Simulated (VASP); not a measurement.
# MnH2O2 (P-3m1) in VASP: further runs

Runs on MnH2O2. Level: PBEsol. Tasks: single point, relaxation of cell and atoms.

Program: VASP 6.6.1. These are calculated values, not measurements. Logs are shortened: lines on timing, memory, paths and dates and some standing lists are left out, and cuts for length are marked.

## (1) The cell of the first run

Symmetry: P-3m1, No. 164, trigonal system. The conventional cell has a = 3.304 Å, b = 3.304 Å, c = 4.561 Å, α = 90.00°, β = 90.00°, γ = 120.00°. Within 2.9 Å of Mn (site symmetry -3m) lie 6 O at 2.18 Å and 6 H at 2.79 Å. H (site symmetry 3m) has 1 O at 0.98 Å within 1.3 Å. Within 1.3 Å of O (site symmetry 3m) lie 1 H at 0.98 Å.

## (2) Single point, PBEsol, collinear spin, ferromagnetic start

The input, INCAR:

```
PREC = Accurate ; ENCUT = 520
EDIFF = 1E-7 ; ISMEAR = 0
SIGMA = 0.02 ; LREAL = F
LASPH = T ; NELM = 150
ALGO = Normal ; ISIF = 2
LWAVE = F ; LCHARG = T
ISPIN = 2 ; MAGMOM = 4 0 0 0 0
LORBIT = 11 ; LMAXMIX = 4
GGA = PS ; LELF = T
LVHAR = T ; NBANDS = 26
```

The input, KPOINTS:

```
Automatic mesh
0
Gamma
  9 9 6
```

The input, POSCAR:

```
MnH2O2
1.0
    3.3035765615      0.0000000000      0.0000000000
   -1.6517882807      2.8609812256      0.0000000000
    0.0000000000      0.0000000000      4.5614822023
Mn H O
1 2 2
Direct
    0.0000000000      0.0000000000      0.0000000000
    0.3333333333      0.6666666667      0.4468569122
    0.6666666667      0.3333333333      0.5531430878
    0.3333333333      0.6666666667      0.2322054026
    0.6666666667      0.3333333333      0.7677945974
```

Potentials or basis: VASP PAW PBE potentials, release 64 (Mn_pv, H, O).

Launch:

```console
$ cat potpaw_PBE.64/Mn_pv/POTCAR potpaw_PBE.64/H/POTCAR potpaw_PBE.64/O/POTCAR > POTCAR
$ mpirun -np 1 vasp_std > vasp.out
```

OUTCAR:

```text
PREC = Accurate
   ENCUT = 520
   EDIFF = 1E-7
   ISMEAR = 0
   LREAL = F
   LASPH = T
   NELM = 150
   ISIF = 2
   ISPIN = 2
   LORBIT = 11
   GGA = PS

 ion  position               nearest neighbor table
   1  0.000  0.000  0.000-   4 2.18   5 2.18   4 2.18   5 2.18   5 2.18   4 2.18
   2  0.333  0.667  0.447-   4 0.98
   3  0.667  0.333  0.553-   5 0.98
   4  0.333  0.667  0.232-   2 0.98   1 2.18   1 2.18   1 2.18
   5  0.667  0.333  0.768-   3 0.98   1 2.18   1 2.18   1 2.18

  LATTYP: Found a hexagonal cell.
 ALAT       =     3.3035765615
 C/A-ratio  =     1.3807708456

  Lattice vectors:

 A1 = (   3.3035765615,   0.0000000000,   0.0000000000)
 A2 = (  -1.6517882807,   2.8609812256,   0.0000000000)
 A3 = (   0.0000000000,   0.0000000000,   4.5614822023)

Analysis of symmetry for initial positions (statically):
=====================================================================
 Subroutine PRICEL returns:
 Original cell was already a primitive cell.

 Routine SETGRP: Setting up the symmetry group for a
 hexagonal supercell.

 Subroutine GETGRP returns: Found 12 space group operations
 (whereof 12 operations were pure point group operations)
 out of a pool of 24 trial point group operations.

The static configuration has the point symmetry D_3d.

Analysis of symmetry for dynamics (positions and initial velocities):
=====================================================================
 Subroutine PRICEL returns:
 Original cell was already a primitive cell.

 Routine SETGRP: Setting up the symmetry group for a
 hexagonal supercell.

 Subroutine GETGRP returns: Found 12 space group operations
 (whereof 12 operations were pure point group operations)
 out of a pool of 24 trial point group operations.

The dynamic configuration has the point symmetry D_3d.

Analysis of structural, dynamic, and magnetic symmetry:
=====================================================================
 Subroutine PRICEL returns:
 Original cell was already a primitive cell.

 Routine SETGRP: Setting up the symmetry group for a
 hexagonal supercell.

 Subroutine GETGRP returns: Found 12 space group operations
 (whereof 12 operations were pure point group operations)
 out of a pool of 24 trial point group operations.

The overall configuration has the point symmetry D_3d.

 Subroutine INISYM returns: Found 12 space group operations
 (whereof 12 operations are pure point group operations),
 and found     1 'primitive' translations

----------------------------------------------------------------------------------------

                                     Primitive cell

  volume of cell :      43.1127

  direct lattice vectors                    reciprocal lattice vectors
     3.303576561  0.000000000  0.000000000     0.302702232  0.174765215  0.000000000
    -1.651788281  2.860981226  0.000000000     0.000000000  0.349530431  0.000000000
     0.000000000  0.000000000  4.561482202     0.000000000  0.000000000  0.219226987

  length of vectors
     3.303576561  3.303576561  4.561482202     0.349530431  0.349530431  0.219226987

  position of ions in fractional coordinates (direct lattice)
     0.000000000  0.000000000  0.000000000
     0.333333333  0.666666667  0.446856912
     0.666666667  0.333333333  0.553143088
     0.333333333  0.666666667  0.232205403
     0.666666667  0.333333333  0.767794597

  ion indices of the primitive-cell ions
   primitive index   ion index
                 1           1
                 2           2
                 3           3
                 4           4
                 5           5

----------------------------------------------------------------------------------------

 KPOINTS: Automatic mesh

Automatic generation of k-mesh.
 Grid dimensions read from file:
 generate k-points for:    9    9    6

 Generating k-lattice:

  Cartesian coordinates                     Fractional coordinates (reciprocal lattice)
     0.033633581  0.019418357  0.000000000     0.111111111 -0.000000000  0.000000000
     0.000000000  0.038836715  0.000000000     0.000000000  0.111111111  0.000000000
     0.000000000  0.000000000  0.036537831     0.000000000  0.000000000  0.166666667

  Length of vectors
     0.038836715  0.038836715  0.036537831

  Shift w.r.t. Gamma in fractional coordinates (k-lattice)
     0.000000000  0.000000000  0.000000000

 Subroutine IBZKPT returns following result:
 ===========================================

 Found     62 irreducible k-points:

 Following reciprocal coordinates:
            Coordinates               Weight
  0.000000  0.000000  0.000000      1.000000
  0.111111  0.000000  0.000000      6.000000
  0.222222  0.000000  0.000000      6.000000
  0.333333  0.000000  0.000000      6.000000
  0.444444  0.000000  0.000000      6.000000
  0.111111  0.111111  0.000000      6.000000
[... 16 lines left out ...]
  0.222222  0.111111  0.166667     12.000000
 -0.111111  0.333333  0.166667     12.000000
 [... further k-points ...]
[... 64 lines left out ...]

  energy without entropy =      -32.16984125  energy(sigma->0) =      -32.16984125

 E-fermi :   4.5687     XC(G=0): -10.5052

 val. band max:        4.2996888175   @ k =   0.0000   0.0000   0.5000
 cond. band min:       4.6588639368   @ k =   0.0000   0.0000   0.0000
 fundamental gap:      0.3591751193
 Fermi energy:         4.5686744455

 spin component 1

 k-point     1 :       0.0000    0.0000    0.0000
  band No.  band energies     occupation
      1     -45.6318      1.00000
      2     -45.5495      1.00000
      3     -45.5495      1.00000
      4     -17.0779      1.00000
      5     -15.7803      1.00000
      6      -5.7465      1.00000
[... 17 lines left out ...]
     24      20.1913      0.00000
     25      20.1913      0.00000

 k-point     2 :       0.1111    0.0000    0.0000
  band No.  band energies     occupation
      1     -45.6313      1.00000
      2     -45.5529      1.00000
      3     -45.5503      1.00000
      4     -17.0125      1.00000
      5     -15.7956      1.00000
      6      -5.6244      1.00000
[... 17 lines left out ...]
     24      19.7250      0.00000
     25      20.1391      0.00000
[... 586 lines left out ...]
     24      18.5626      0.00000
     25      20.2154      0.00000

 k-point    24 :      -0.1111    0.3333    0.1667
  band No.  band energies     occupation
      1     -45.6292      1.00000
      2     -45.5671      1.00000
      3     -45.5550      1.00000
      4     -16.6425      1.00000
      5     -15.9319      1.00000
      6      -4.9770      1.00000
[... 17 lines left out ...]
     24      18.6901      0.00000
     25      20.4149      0.00000

 [... further k-points ...]

 spin component 2

 k-point     1 :       0.0000    0.0000    0.0000
  band No.  band energies     occupation
      1     -40.8358      1.00000
      2     -40.7392      1.00000
      3     -40.7392      1.00000
      4     -16.8672      1.00000
      5     -15.5896      1.00000
      6      -5.3812      1.00000
[... 17 lines left out ...]
     24      20.5716      0.00000
     25      20.5716      0.00000

 k-point     2 :       0.1111    0.0000    0.0000
  band No.  band energies     occupation
      1     -40.8351      1.00000
      2     -40.7439      1.00000
      3     -40.7403      1.00000
      4     -16.8034      1.00000
      5     -15.6043      1.00000
      6      -5.2675      1.00000
[... 17 lines left out ...]
     24      20.2452      0.00000
     25      20.9068      0.00000
[... 586 lines left out ...]
     24      19.1140      0.00000
     25      21.2749      0.00000

 k-point    24 :      -0.1111    0.3333    0.1667
  band No.  band energies     occupation
      1     -40.8318      1.00000
      2     -40.7631      1.00000
      3     -40.7465      1.00000
      4     -16.4425      1.00000
      5     -15.7373      1.00000
      6      -4.6498      1.00000
[... 17 lines left out ...]
     24      19.8589      0.00000
     25      21.0259      0.00000

 [... further k-points ...]

 [bands above 25 left out]

------------------------ aborting loop because EDIFF is reached ----------------------------------------

  FORCE on cell =-STRESS in cart. coord.  units (eV):
  Direction    XX          YY          ZZ          XY          YZ          ZX
  --------------------------------------------------------------------------------------
  -------------------------------------------------------------------------------------
  Total       -0.0228612     -0.0228612      0.2442585     -0.0000000      0.0000000      0.0000000
  in kB       -0.8495809     -0.8495809      9.0772622     -0.0000000      0.0000000      0.0000000
  external PRESSURE =       2.4593668 kB  Pullay stress =       0.0000000 kB

 VOLUME and BASIS-vectors are now :
 -----------------------------------------------------------------------------
  energy-cutoff  :      520.00
  volume of cell :       43.11
      direct lattice vectors                 reciprocal lattice vectors
     3.303576561  0.000000000  0.000000000     0.302702232  0.174765215  0.000000000
    -1.651788281  2.860981226  0.000000000     0.000000000  0.349530431  0.000000000
     0.000000000  0.000000000  4.561482202     0.000000000  0.000000000  0.219226987

 POSITION                                       TOTAL-FORCE (eV/Angst)
 -----------------------------------------------------------------------------------
      0.00000      0.00000      0.00000         0.000000      0.000000      0.000000
     -0.00000      1.90732      2.03833         0.000000     -0.000000      0.128594
      1.65179      0.95366      2.52315         0.000000      0.000000     -0.128594
     -0.00000      1.90732      1.05920        -0.000000      0.000000     -0.089409
      1.65179      0.95366      3.50228        -0.000000     -0.000000      0.089409
 -----------------------------------------------------------------------------------
    total drift:                                0.000000     -0.000000     -0.000000

  FREE ENERGIE OF THE ION-ELECTRON SYSTEM (eV)
  ---------------------------------------------------
  free  energy   TOTEN  =       -32.1698412524 eV

  energy  without entropy=      -32.1698412524  energy(sigma->0) =      -32.16984125

 total charge

# of ion       s       p       d       tot
------------------------------------------
    1        0.199   6.181   4.946  11.326
    2        0.604   0.123   0.000   0.728
    3        0.604   0.123   0.000   0.728
    4        1.551   3.542   0.000   5.093
    5        1.551   3.542   0.000   5.093
--------------------------------------------------
tot          4.510  13.511   4.946  22.967

 magnetization (x)

# of ion       s       p       d       tot
------------------------------------------
    1        0.025   0.025   4.445   4.495
    2        0.006   0.002   0.000   0.008
    3        0.006   0.002   0.000   0.008
    4        0.016   0.075   0.000   0.091
    5        0.016   0.075   0.000   0.091
--------------------------------------------------
tot          0.069   0.179   4.445   4.693
```

It took 66 s on 1 thread of Intel Xeon 6975P-C (Granite Rapids), shared host; peak memory 0.26 GiB.

Results:

```
Free energy                                           : -32.1698 eV
Pressure                                              : 0.2 GPa
Largest force                                         : 0.129 eV/Å
Band gap on the k mesh                                : 0.36 eV (least direct gap 0.54 eV)
Net moment                                            : 5.00 μB per cell
Site moments                                          : Mn +4.50; H +0.01; O +0.09 μB
Valence electrons inside the program's atomic spheres : Mn 11.33; H 0.73; O 5.09
```

Forces in eV/Å, atoms in the order of the input:
```
Mn   0.000  0.000  0.000
H    0.000  0.000  0.129
H    0.000  0.000 -0.129
O    0.000  0.000 -0.089
O    0.000  0.000  0.089
```

Stress tensor (GPa, compression positive):
```
-0.08  0.00  0.00
 0.00 -0.08  0.00
 0.00  0.00  0.91
```

Levels at points of the mesh, in eV from the valence-band top:
Spin up:
```csv
k point,band 14,band 15,band 16,band 17,band 18,band 19
"(0.00, 0.00, 0.00)",-2.27,-0.18,-0.18,0.36,4.11,8.93
"(0.00, 0.00, 0.50)",-2.33,0.00,0.00,2.37,4.02,8.77
```
Spin down:
```tsv
k point	band 7	band 8	band 9	band 10	band 11	band 12	band 13	band 14	band 15	band 16
(0.00, 0.00, 0.00)	-6.39	-4.72	-4.72	-3.30	-3.30	0.90	1.92	1.92	2.05	3.38
(0.00, 0.00, 0.50)	-7.87	-4.55	-4.55	-3.54	-3.54	1.72	1.86	1.86	2.88	3.54
```

Caveat: the PAW data sets were made with another functional, which shifts forces and pressure a little; a cell with one magnetic atom can't hold antiferromagnetic order, which such compounds often take. A k mesh can miss the band edges.

## (3) Relaxation of cell and atoms, PBEsol, collinear spin, ferromagnetic start

This run uses another cell than the first one, of 8.20 Å³/atom.

The input, INCAR:

```
SYSTEM = MnH2O2
  PREC = Accurate
  ENCUT = 600
  EDIFF = 1E-6
  ISMEAR = 0
  SIGMA = 0.02
  LREAL = .FALSE.
  LASPH = .TRUE.
  NELM = 150
  ALGO = Normal
  ISIF = 3
  LWAVE = .FALSE.
  LCHARG = .FALSE.
  ISPIN = 2
  MAGMOM = 4 0 0 0 0
  LORBIT = 11
  LMAXMIX = 4
  GGA = PS
  IBRION = 2
  NSW = 80
  EDIFFG = -0.005
```

The input, KPOINTS:

```
Automatic mesh
0
G
  9 9 6
  0 0 0
```

The input, POSCAR:

```
MnH2O2
1.0
    3.2500000000      0.0000000000      0.0000000000
   -1.6250000000      2.8145825623      0.0000000000
    0.0000000000      0.0000000000      4.4800000000
Mn H O
1 2 2
Direct
    0.0000000000      0.0000000000      0.0000000000
    0.3333333333      0.6666666667      0.4460000000
    0.6666666667      0.3333333333      0.5540000000
    0.3333333333      0.6666666667      0.2260000000
    0.6666666667      0.3333333333      0.7740000000
```

Potentials or basis: VASP PAW PBE potentials, release 64 (Mn_pv, H, O).

Launch:

```console
$ cat potpaw_PBE.64/Mn_pv/POTCAR potpaw_PBE.64/H/POTCAR potpaw_PBE.64/O/POTCAR > POTCAR
$ mpirun -np 1 vasp_std > vasp.out
```

It took 11 min on 1 thread of Intel Xeon 6975P-C (Granite Rapids), shared host; peak memory 0.26 GiB.

It converged, with:

```
Free energy                                           : -32.1730 eV
Relaxed volume                                        : 8.56 Å³/atom
Relaxed cell                                          : a = 3.300 Å, b = 3.300 Å, c = 4.537 Å, α = 90.00°, β = 90.00°, γ = 120.00°
Space group after relaxing (to 0.1 Å)                 : P-3m1 (No. 164)
Energy gained by relaxing                             : 12.5 meV/atom
Ionic steps                                           : 38
Pressure after relaxing                               : 0.0 GPa
Band gap on the k mesh                                : 0.38 eV (least direct gap 0.57 eV)
Net moment                                            : 5.00 μB per cell
Site moments                                          : Mn +4.50; H +0.01; O +0.09 μB
Valence electrons inside the program's atomic spheres : Mn 11.33; H 0.72; O 5.09
```

Forces in eV/Å, atoms in the order of the input:
```
Mn   0.000  0.000  0.000
H    0.000  0.000 -0.001
H    0.000  0.000  0.001
O    0.000  0.000  0.003
O    0.000  0.000 -0.003
```

Step by step:
| step | energy change (eV) | largest force (eV/Å) | pressure (GPa) | volume (Å³) |
| --- | --- | --- | --- | --- |
| 1 | 0.0000 | 0.8262 | 6.41 | 40.98 |
| 2 | -0.0164 | 1.5809 | 3.20 | 42.96 |
| 3 | -0.0416 | 0.7568 | 4.30 | 42.08 |
| 4 | -0.0512 | 0.5218 | -3.00 | 43.86 |
| 5 | -0.0619 | 0.0701 | -0.09 | 43.10 |
| 6 | -0.0619 | 0.0596 | -0.01 | 43.08 |
| 7 | -0.0621 | 0.0359 | -0.07 | 43.11 |
| 8 | -0.0621 | 0.0487 | -0.10 | 43.12 |
| 9 | -0.0622 | 0.0237 | -0.19 | 43.13 |
| 10 | -0.0622 | 0.0173 | -0.24 | 43.13 |
| 11 | -0.0622 | 0.0134 | -0.29 | 43.14 |
| 12 | -0.0622 | 0.0290 | -0.39 | 43.15 |
| 13 | -0.0622 | 0.0194 | -0.34 | 43.14 |
| 14 | -0.0623 | 0.0059 | -0.27 | 43.11 |
| 15 | -0.0624 | 0.0360 | -0.15 | 43.04 |
| 16 | -0.0624 | 0.0118 | -0.14 | 42.98 |
| 17 | -0.0624 | 0.0089 | -0.15 | 42.98 |
| 18 | -0.0625 | 0.0045 | -0.02 | 42.93 |
| 19 | -0.0625 | 0.0120 | 0.02 | 42.90 |
| 20 | -0.0625 | 0.0270 | 0.18 | 42.85 |
| 21 | -0.0625 | 0.0149 | 0.06 | 42.89 |
| 22 | -0.0625 | 0.0075 | 0.06 | 42.88 |
| 23 | -0.0625 | 0.0325 | 0.07 | 42.85 |
| 24 | -0.0625 | 0.0319 | 0.09 | 42.84 |
| 25 | -0.0625 | 0.0289 | 0.09 | 42.83 |
| 26 | -0.0626 | 0.0240 | 0.14 | 42.80 |
| 27 | -0.0625 | 0.0138 | 0.23 | 42.74 |
| 28 | -0.0626 | 0.0121 | 0.19 | 42.75 |
| 29 | -0.0626 | 0.0078 | 0.08 | 42.78 |
| 30 | -0.0626 | 0.0077 | 0.04 | 42.79 |
| 31 | -0.0626 | 0.0164 | -0.05 | 42.82 |
| 32 | -0.0626 | 0.0106 | 0.00 | 42.80 |
| 33 | -0.0626 | 0.0102 | 0.02 | 42.80 |
| 34 | -0.0626 | 0.0089 | 0.03 | 42.80 |
| 35 | -0.0626 | 0.0087 | 0.02 | 42.80 |
| 36 | -0.0626 | 0.0086 | 0.03 | 42.79 |
| 37 | -0.0626 | 0.0092 | -0.01 | 42.80 |
| 38 | -0.0626 | 0.0030 | 0.00 | 42.80 |

Final structure:
```
Mn H O
1.0
     3.30045    0.00000    0.00000
    -1.65022    2.85827    0.00000
     0.00000    0.00000    4.53668
Mn H O
1 2 2
Direct
  0.00000 0.00000 0.00000
  0.33333 0.66667 0.45068
  0.66667 0.33333 0.54932
  0.33333 0.66667 0.23421
  0.66667 0.33333 0.76579
```

Levels at points of the mesh, in eV from the valence-band top:
Spin up:
| k point | band 13 | band 14 | band 15 | band 16 | band 17 | band 18 | band 19 |
| --- | --- | --- | --- | --- | --- | --- | --- |
| (0.00, 0.00, 0.00) | -2.37 | -2.27 | -0.19 | -0.19 | 0.38 | 4.08 | 9.04 |
| (0.00, 0.00, 0.50) | -2.39 | -2.34 | 0.00 | 0.00 | 2.43 | 4.04 | 8.91 |
Spin down:
```tsv
k point	band 9	band 10	band 11	band 12	band 13	band 14
(0.00, 0.00, 0.00)	-4.72	-3.29	-3.29	0.93	1.91	1.91
(0.00, 0.00, 0.50)	-4.54	-3.54	-3.54	1.71	1.86	1.86
```

Caveat: the PAW data sets were made with another functional, which shifts forces and pressure a little; a cell with one magnetic atom can't hold antiferromagnetic order, which such compounds often take. A k mesh can miss the band edges.
